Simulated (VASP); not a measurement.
# MgWF6 (R-3) in VASP: single point with PBEsol+U

Aim: the single point of MgWF6 with PBEsol+U.

Program: VASP 6.6.1. These are calculated values, not measurements. Logs are shortened: lines on timing, memory, paths and dates and some standing lists are left out, and cuts for length are marked.

## 1. The cell of the first run

It takes space group R-3 (No. 148, trigonal). Conventional cell: a = 5.088 Å, b = 5.088 Å, c = 13.834 Å, α = 90.00°, β = 90.00°, γ = 120.00°. Mg (site symmetry -3) has 6 F at 1.96 Å within 2.6 Å. Within 2.6 Å of W (site symmetry -3) lie 6 F at 1.96 Å. Within 2.6 Å of F (site symmetry 1) lie 1 Mg at 1.96 Å and 1 W at 1.96 Å.

## 2. Single point, PBEsol+U, collinear spin

Contents of INCAR:

```
PREC = Accurate ; ENCUT = 520
EDIFF = 1E-7 ; ISMEAR = -1
SIGMA = 0.1 ; LREAL = F
LASPH = T ; NELM = 150
ALGO = Normal ; ISIF = 2
LWAVE = F ; LCHARG = F
ISPIN = 2 ; MAGMOM = 0 0.99 0.04 0.04 0.04 0.04 0.04 0.04
LORBIT = 11 ; LMAXMIX = 4
LDAU = T ; LDAUTYPE = 2
LDAUL = -1 2 -1 ; LDAUU = 0 0.9 0
LDAUJ = 0 0 0 ; LDAUPRINT = 1
GGA = PS ; NBANDS = 43
KPAR = 4
```

Contents of KPOINTS:

```
Automatic mesh
0
Gamma
  8 8 8
```

Contents of POSCAR:

```
MgWF6
1.0
    2.5439730400      1.4687635200      4.6114247700
   -2.5439730400      1.4687635200      4.6114247700
    0.0000000000     -2.9375270400      4.6114247700
Mg W F
1 1 6
Direct
    0.5000000000      0.5000000000      0.5000000000
    0.0000000000      0.0000000000      0.0000000000
    0.2453967500      0.6349144700      0.8653813400
    0.6349144700      0.8653813400      0.2453967500
    0.1346186600      0.7546032500      0.3650855300
    0.3650855300      0.1346186600      0.7546032500
    0.7546032500      0.3650855300      0.1346186600
    0.8653813400      0.2453967500      0.6349144700
```

Potentials or basis: VASP PAW PBE potentials, release 64 (Mg, W_sv, F).

Started as:

```bash
$ cat potpaw_PBE.64/Mg/POTCAR potpaw_PBE.64/W_sv/POTCAR potpaw_PBE.64/F/POTCAR > POTCAR
$ mpirun -np 4 vasp_std > vasp.out
```

OUTCAR:

```text
PREC = Accurate
   ENCUT = 520
   EDIFF = 1E-7
   ISMEAR = -1
   LREAL = F
   LASPH = T
   NELM = 150
   ISIF = 2
   ISPIN = 2
   LORBIT = 11
   GGA = PS

 ion  position               nearest neighbor table
   1  0.500  0.500  0.500-   5 1.96   8 1.96   7 1.96   3 1.96   4 1.96   6 1.96
   2  0.000  0.000  0.000-   3 1.96   7 1.96   5 1.96   8 1.96   4 1.96   6 1.96
   3  0.245  0.635  0.865-   1 1.96   2 1.96
   4  0.635  0.865  0.245-   1 1.96   2 1.96
   5  0.135  0.755  0.365-   1 1.96   2 1.96
   6  0.365  0.135  0.755-   1 1.96   2 1.96
   7  0.755  0.365  0.135-   1 1.96   2 1.96
   8  0.865  0.245  0.635-   1 1.96   2 1.96

  LATTYP: Found a trigonal (rhomboedric) cell.
 ALAT       =     5.4675683366
 COS(alpha) =     0.5670212669

  Lattice vectors:

 A1 = (   2.5439730400,   1.4687635200,   4.6114247700)
 A2 = (  -2.5439730400,   1.4687635200,   4.6114247700)
 A3 = (   0.0000000000,  -2.9375270400,   4.6114247700)

Analysis of symmetry for initial positions (statically):
=====================================================================
 Subroutine PRICEL returns:
 Original cell was already a primitive cell.

 Routine SETGRP: Setting up the symmetry group for a
 trigonal (rhombohedral) supercell.

 Subroutine GETGRP returns: Found  6 space group operations
 (whereof  6 operations were pure point group operations)
 out of a pool of 12 trial point group operations.

The static configuration has the point symmetry S_6 .

Analysis of symmetry for dynamics (positions and initial velocities):
=====================================================================
 Subroutine PRICEL returns:
 Original cell was already a primitive cell.

 Routine SETGRP: Setting up the symmetry group for a
 trigonal (rhombohedral) supercell.

 Subroutine GETGRP returns: Found  6 space group operations
 (whereof  6 operations were pure point group operations)
 out of a pool of 12 trial point group operations.

The dynamic configuration has the point symmetry S_6 .

Analysis of structural, dynamic, and magnetic symmetry:
=====================================================================
 Subroutine PRICEL returns:
 Original cell was already a primitive cell.

 Routine SETGRP: Setting up the symmetry group for a
 trigonal (rhombohedral) supercell.

 Subroutine GETGRP returns: Found  6 space group operations
 (whereof  6 operations were pure point group operations)
 out of a pool of 12 trial point group operations.

The overall configuration has the point symmetry S_6 .

 Subroutine INISYM returns: Found  6 space group operations
 (whereof  6 operations are pure point group operations),
 and found     1 'primitive' translations

----------------------------------------------------------------------------------------

                                     Primitive cell

  volume of cell :     103.3834

  direct lattice vectors                    reciprocal lattice vectors
     2.543973040  1.468763520  4.611424770     0.196542963  0.113474133  0.072284240
    -2.543973040  1.468763520  4.611424770    -0.196542963  0.113474133  0.072284240
     0.000000000 -2.937527040  4.611424770     0.000000000 -0.226948266  0.072284240

  length of vectors
     5.467568337  5.467568337  5.467568337     0.238181709  0.238181709  0.238181709

  position of ions in fractional coordinates (direct lattice)
[... 107 lines left out ...]
   EFERMI_NEDOS =   21; number of points for ismear=-14 and -15
   IALGO  =     38    algorithm
   IMIX   =      4    mixing-type and parameters
     AMIX     =   0.40;   BMIX     =  1.00
     AMIX_MAG =   1.60;   BMIX_MAG =  1.00
  volume/ion in A,a.u.               =      12.92        87.21
  Fermi-wavevector in a.u.,A,eV,Ry     =   1.350208  2.551523 24.804248  1.823061
  Thomas-Fermi vector in A             =   2.477731
   LORBIT       =     11    0 simple, 1 ext, 2 COOP (PROOUT), +10 PAW based schemes
 LDA+U is selected, type is set to LDAUTYPE =  2
   angular momentum for each species LDAUL =    -1    2   -1
   U (eV)           for each species LDAUU =   0.0  0.9  0.0
   J (eV)           for each species LDAUJ =   0.0  0.0  0.0
   GGA     = PS    functional components
   LHFCALC =     F    Hartree Fock is set to
   AEXX    =    0.0000 exact exchange contribution
   IVDW    =     0    specifies the selected vdW correction
   LEPSILON=     F    determine dielectric tensor
   LRPA    =     F    only Hartree local field effects (RPA)
 spin polarized calculation
  energy-cutoff  :      520.00
  volume of cell :      103.38
 maximum number of plane-waves:      2810
 NGX is ok and might be reduce to    42
   NGX = 21   NGY = 21   NGZ = 21

atom =   2  type =  2  l = 2

 onsite density matrix

spin component  1

  0.6305 -0.2314 -0.0000  0.1126  0.0000
 -0.2314  0.4508  0.0000 -0.0000  0.1126
 -0.0000  0.0000  0.2351  0.0000  0.0000
  0.1126 -0.0000  0.0000  0.4508  0.2314
  0.0000  0.1126  0.0000  0.2314  0.6305

spin component  2

  0.1393  0.0608  0.0000 -0.0335  0.0000
  0.0608  0.2039 -0.0000 -0.0000 -0.0335
  0.0000 -0.0000  0.1164 -0.0000  0.0000
 -0.0335 -0.0000 -0.0000  0.2039 -0.0608
  0.0000 -0.0335  0.0000 -0.0608  0.1393

 occupancies and eigenvectors

  o =  0.0950  v =  0.0000  0.0000  0.0000  0.0000  0.0000 -0.4068 -0.0000  0.0000 -0.5377 -0.7385      0.0000  0.0000  0.0000  0.0000  0.0000  0.0000  0.0000  0.0000  0.0000  0.0000
  o =  0.0950  v =  0.0000  0.0000  0.0000  0.0000  0.0000 -0.7385  0.5377 -0.0000 -0.0000  0.4068      0.0000  0.0000  0.0000  0.0000  0.0000  0.0000  0.0000  0.0000  0.0000  0.0000
  o =  0.1164  v =  0.0000  0.0000  0.0000  0.0000  0.0000 -0.0000 -0.0000 -1.0000 -0.0000 -0.0000      0.0000  0.0000  0.0000  0.0000  0.0000  0.0000  0.0000  0.0000  0.0000  0.0000
  o =  0.2351  v =  0.0000  0.0000  1.0000  0.0000 -0.0000  0.0000  0.0000  0.0000  0.0000  0.0000      0.0000  0.0000  0.0000  0.0000  0.0000  0.0000  0.0000  0.0000  0.0000  0.0000
  o =  0.2482  v =  0.0000  0.0000  0.0000  0.0000  0.0000  0.2594  0.0000  0.0000 -0.8431  0.4710      0.0000  0.0000  0.0000  0.0000  0.0000  0.0000  0.0000  0.0000  0.0000  0.0000
  o =  0.2482  v =  0.0000  0.0000  0.0000  0.0000  0.0000 -0.4710 -0.8431  0.0000 -0.0000  0.2594      0.0000  0.0000  0.0000  0.0000  0.0000  0.0000  0.0000  0.0000  0.0000  0.0000
  o =  0.2680  v =  0.2534  0.0000  0.0000 -0.8153  0.5206  0.0000  0.0000  0.0000  0.0000  0.0000      0.0000  0.0000  0.0000  0.0000  0.0000  0.0000  0.0000  0.0000  0.0000  0.0000
  o =  0.2680  v = -0.5206 -0.8153  0.0000 -0.0000  0.2534  0.0000  0.0000  0.0000  0.0000  0.0000      0.0000  0.0000  0.0000  0.0000  0.0000  0.0000  0.0000  0.0000  0.0000  0.0000
  o =  0.8133  v =  0.3568  0.0000  0.0000  0.5790  0.7331  0.0000  0.0000  0.0000  0.0000  0.0000      0.0000  0.0000  0.0000  0.0000  0.0000  0.0000  0.0000  0.0000  0.0000  0.0000
  o =  0.8133  v = -0.7331  0.5790  0.0000 -0.0000  0.3568  0.0000  0.0000  0.0000  0.0000  0.0000      0.0000  0.0000  0.0000  0.0000  0.0000  0.0000  0.0000  0.0000  0.0000  0.0000

 number of electron      57.9999990 magnetization       1.9999857

 Free energy of the ion-electron system (eV)
  ---------------------------------------------------
  ext. energy  EPLUGINS =         0.00000000
  ---------------------------------------------------
  free energy    TOTEN  =       -48.55823884 eV

  energy without entropy =      -48.47672308  energy(sigma->0) =      -48.51748096

 E-fermi :   3.0506     XC(G=0):  -9.6048

 val. band max:        2.8780116425   @ k =   0.5000   0.5000   0.5000
 cond. band min:       3.2160018002   @ k =   0.2500   0.0000  -0.1250
 fundamental gap:      0.3379901577
 Fermi energy:         3.0506393324

 spin component 1

 k-point     1 :       0.0000    0.0000    0.0000
  band No.  band energies     occupation
      1     -73.4185      1.00000
      2     -38.0948      1.00000
      3     -37.7371      1.00000
      4     -37.7371      1.00000
      5     -22.6955      1.00000
      6     -22.0969      1.00000
[... 2105 lines left out ...]
     40      14.2395      0.00000
     41      14.8180      0.00000

 [... further k-points ...]

 [bands above 41 left out]

------------------------ aborting loop because EDIFF is reached ----------------------------------------

  FORCE on cell =-STRESS in cart. coord.  units (eV):
  Direction    XX          YY          ZZ          XY          YZ          ZX
  --------------------------------------------------------------------------------------
  -------------------------------------------------------------------------------------
  Total        2.7604157      2.7604157      3.2611725      0.0000094      0.0000000     -0.0000000
  in kB       42.7793626     42.7793626     50.5398086      0.0001458      0.0000000     -0.0000000
  external PRESSURE =      45.3661779 kB  Pullay stress =       0.0000000 kB

 VOLUME and BASIS-vectors are now :
 -----------------------------------------------------------------------------
  energy-cutoff  :      520.00
  volume of cell :      103.38
      direct lattice vectors                 reciprocal lattice vectors
     2.543973040  1.468763520  4.611424770     0.196542963  0.113474133  0.072284240
    -2.543973040  1.468763520  4.611424770    -0.196542963  0.113474133  0.072284240
     0.000000000 -2.937527040  4.611424770     0.000000000 -0.226948266  0.072284240

 POSITION                                       TOTAL-FORCE (eV/Angst)
 -----------------------------------------------------------------------------------
      0.00000      0.00000      6.91714        -0.000000      0.000000      0.000000
      0.00000      0.00000      0.00000         0.000000      0.000000      0.000000
     -0.99092     -1.24911      8.05013         0.254171     -0.044582     -0.172701
     -0.58630      1.48272      8.05013        -0.165695     -0.197827     -0.172701
     -1.57722      0.23361      5.78414         0.088476     -0.242409      0.172701
      0.58630     -1.48272      5.78414         0.165695      0.197827      0.172701
      0.99092      1.24911      5.78414        -0.254171      0.044582      0.172701
      1.57722     -0.23361      8.05013        -0.088476      0.242409     -0.172701
 -----------------------------------------------------------------------------------
    total drift:                               -0.000000     -0.000000      0.000000

  FREE ENERGIE OF THE ION-ELECTRON SYSTEM (eV)
  ---------------------------------------------------
  free  energy   TOTEN  =       -48.5582388382 eV

  energy  without entropy=      -48.4767230820  energy(sigma->0) =      -48.51748096

 total charge

# of ion       s       p       d       tot
------------------------------------------
    1        0.126   0.166   0.084   0.377
    2        2.282   6.350   3.150  11.782
    3        1.734   4.387   0.000   6.121
    4        1.734   4.387   0.000   6.121
    5        1.734   4.387   0.000   6.121
    6        1.734   4.387   0.000   6.121
    7        1.734   4.387   0.000   6.121
    8        1.734   4.387   0.000   6.121
--------------------------------------------------
tot         12.810  32.841   3.234  48.885

 magnetization (x)

# of ion       s       p       d       tot
------------------------------------------
    1        0.002   0.002   0.001   0.004
    2        0.016   0.012   1.584   1.612
    3       -0.000   0.029   0.000   0.029
    4       -0.000   0.029   0.000   0.029
    5       -0.000   0.029   0.000   0.029
    6       -0.000   0.029   0.000   0.029
    7       -0.000   0.029   0.000   0.029
    8       -0.000   0.029   0.000   0.029
--------------------------------------------------
tot          0.017   0.186   1.585   1.788
```

It took 4.9 min on 4 MPI ranks of AMD EPYC 7R13 (Zen 3), shared host; peak memory 0.71 GiB.

What came out:

- Free energy: -48.5582 eV
- Pressure: 4.5 GPa
- Largest force: 0.311 eV/Å
- Band gap on the k mesh: 0.34 eV (least direct gap 0.43 eV)
- Net moment: 2.00 μB per cell
- Site moments: Mg +0.00; W +1.61; F +0.03 μB
- Valence electrons inside the program's atomic spheres: Mg 0.38; W 11.78; F 6.12

Forces in eV/Å, atoms in the order of the input:
```
Mg   0.000  0.000  0.000
W    0.000  0.000  0.000
F    0.254 -0.045 -0.173
F   -0.166 -0.198 -0.173
F    0.088 -0.242  0.173
F    0.166  0.198  0.173
F   -0.254  0.045  0.173
F   -0.088  0.242 -0.173
```

Eigenvalues of the final occupation matrices:
```csv
site,spin,trace,eigenvalues
site 2 d,1,2.40,0.24 0.27 0.27 0.81 0.81
site 2 d,2,0.80,0.10 0.10 0.12 0.25 0.25
```

Caveat: the cell stands under pressure; the PAW data sets were made with another functional, which shifts forces and pressure a little; spin-orbit coupling is left out, which moves the levels of the heavy elements. A k mesh can miss the band edges.
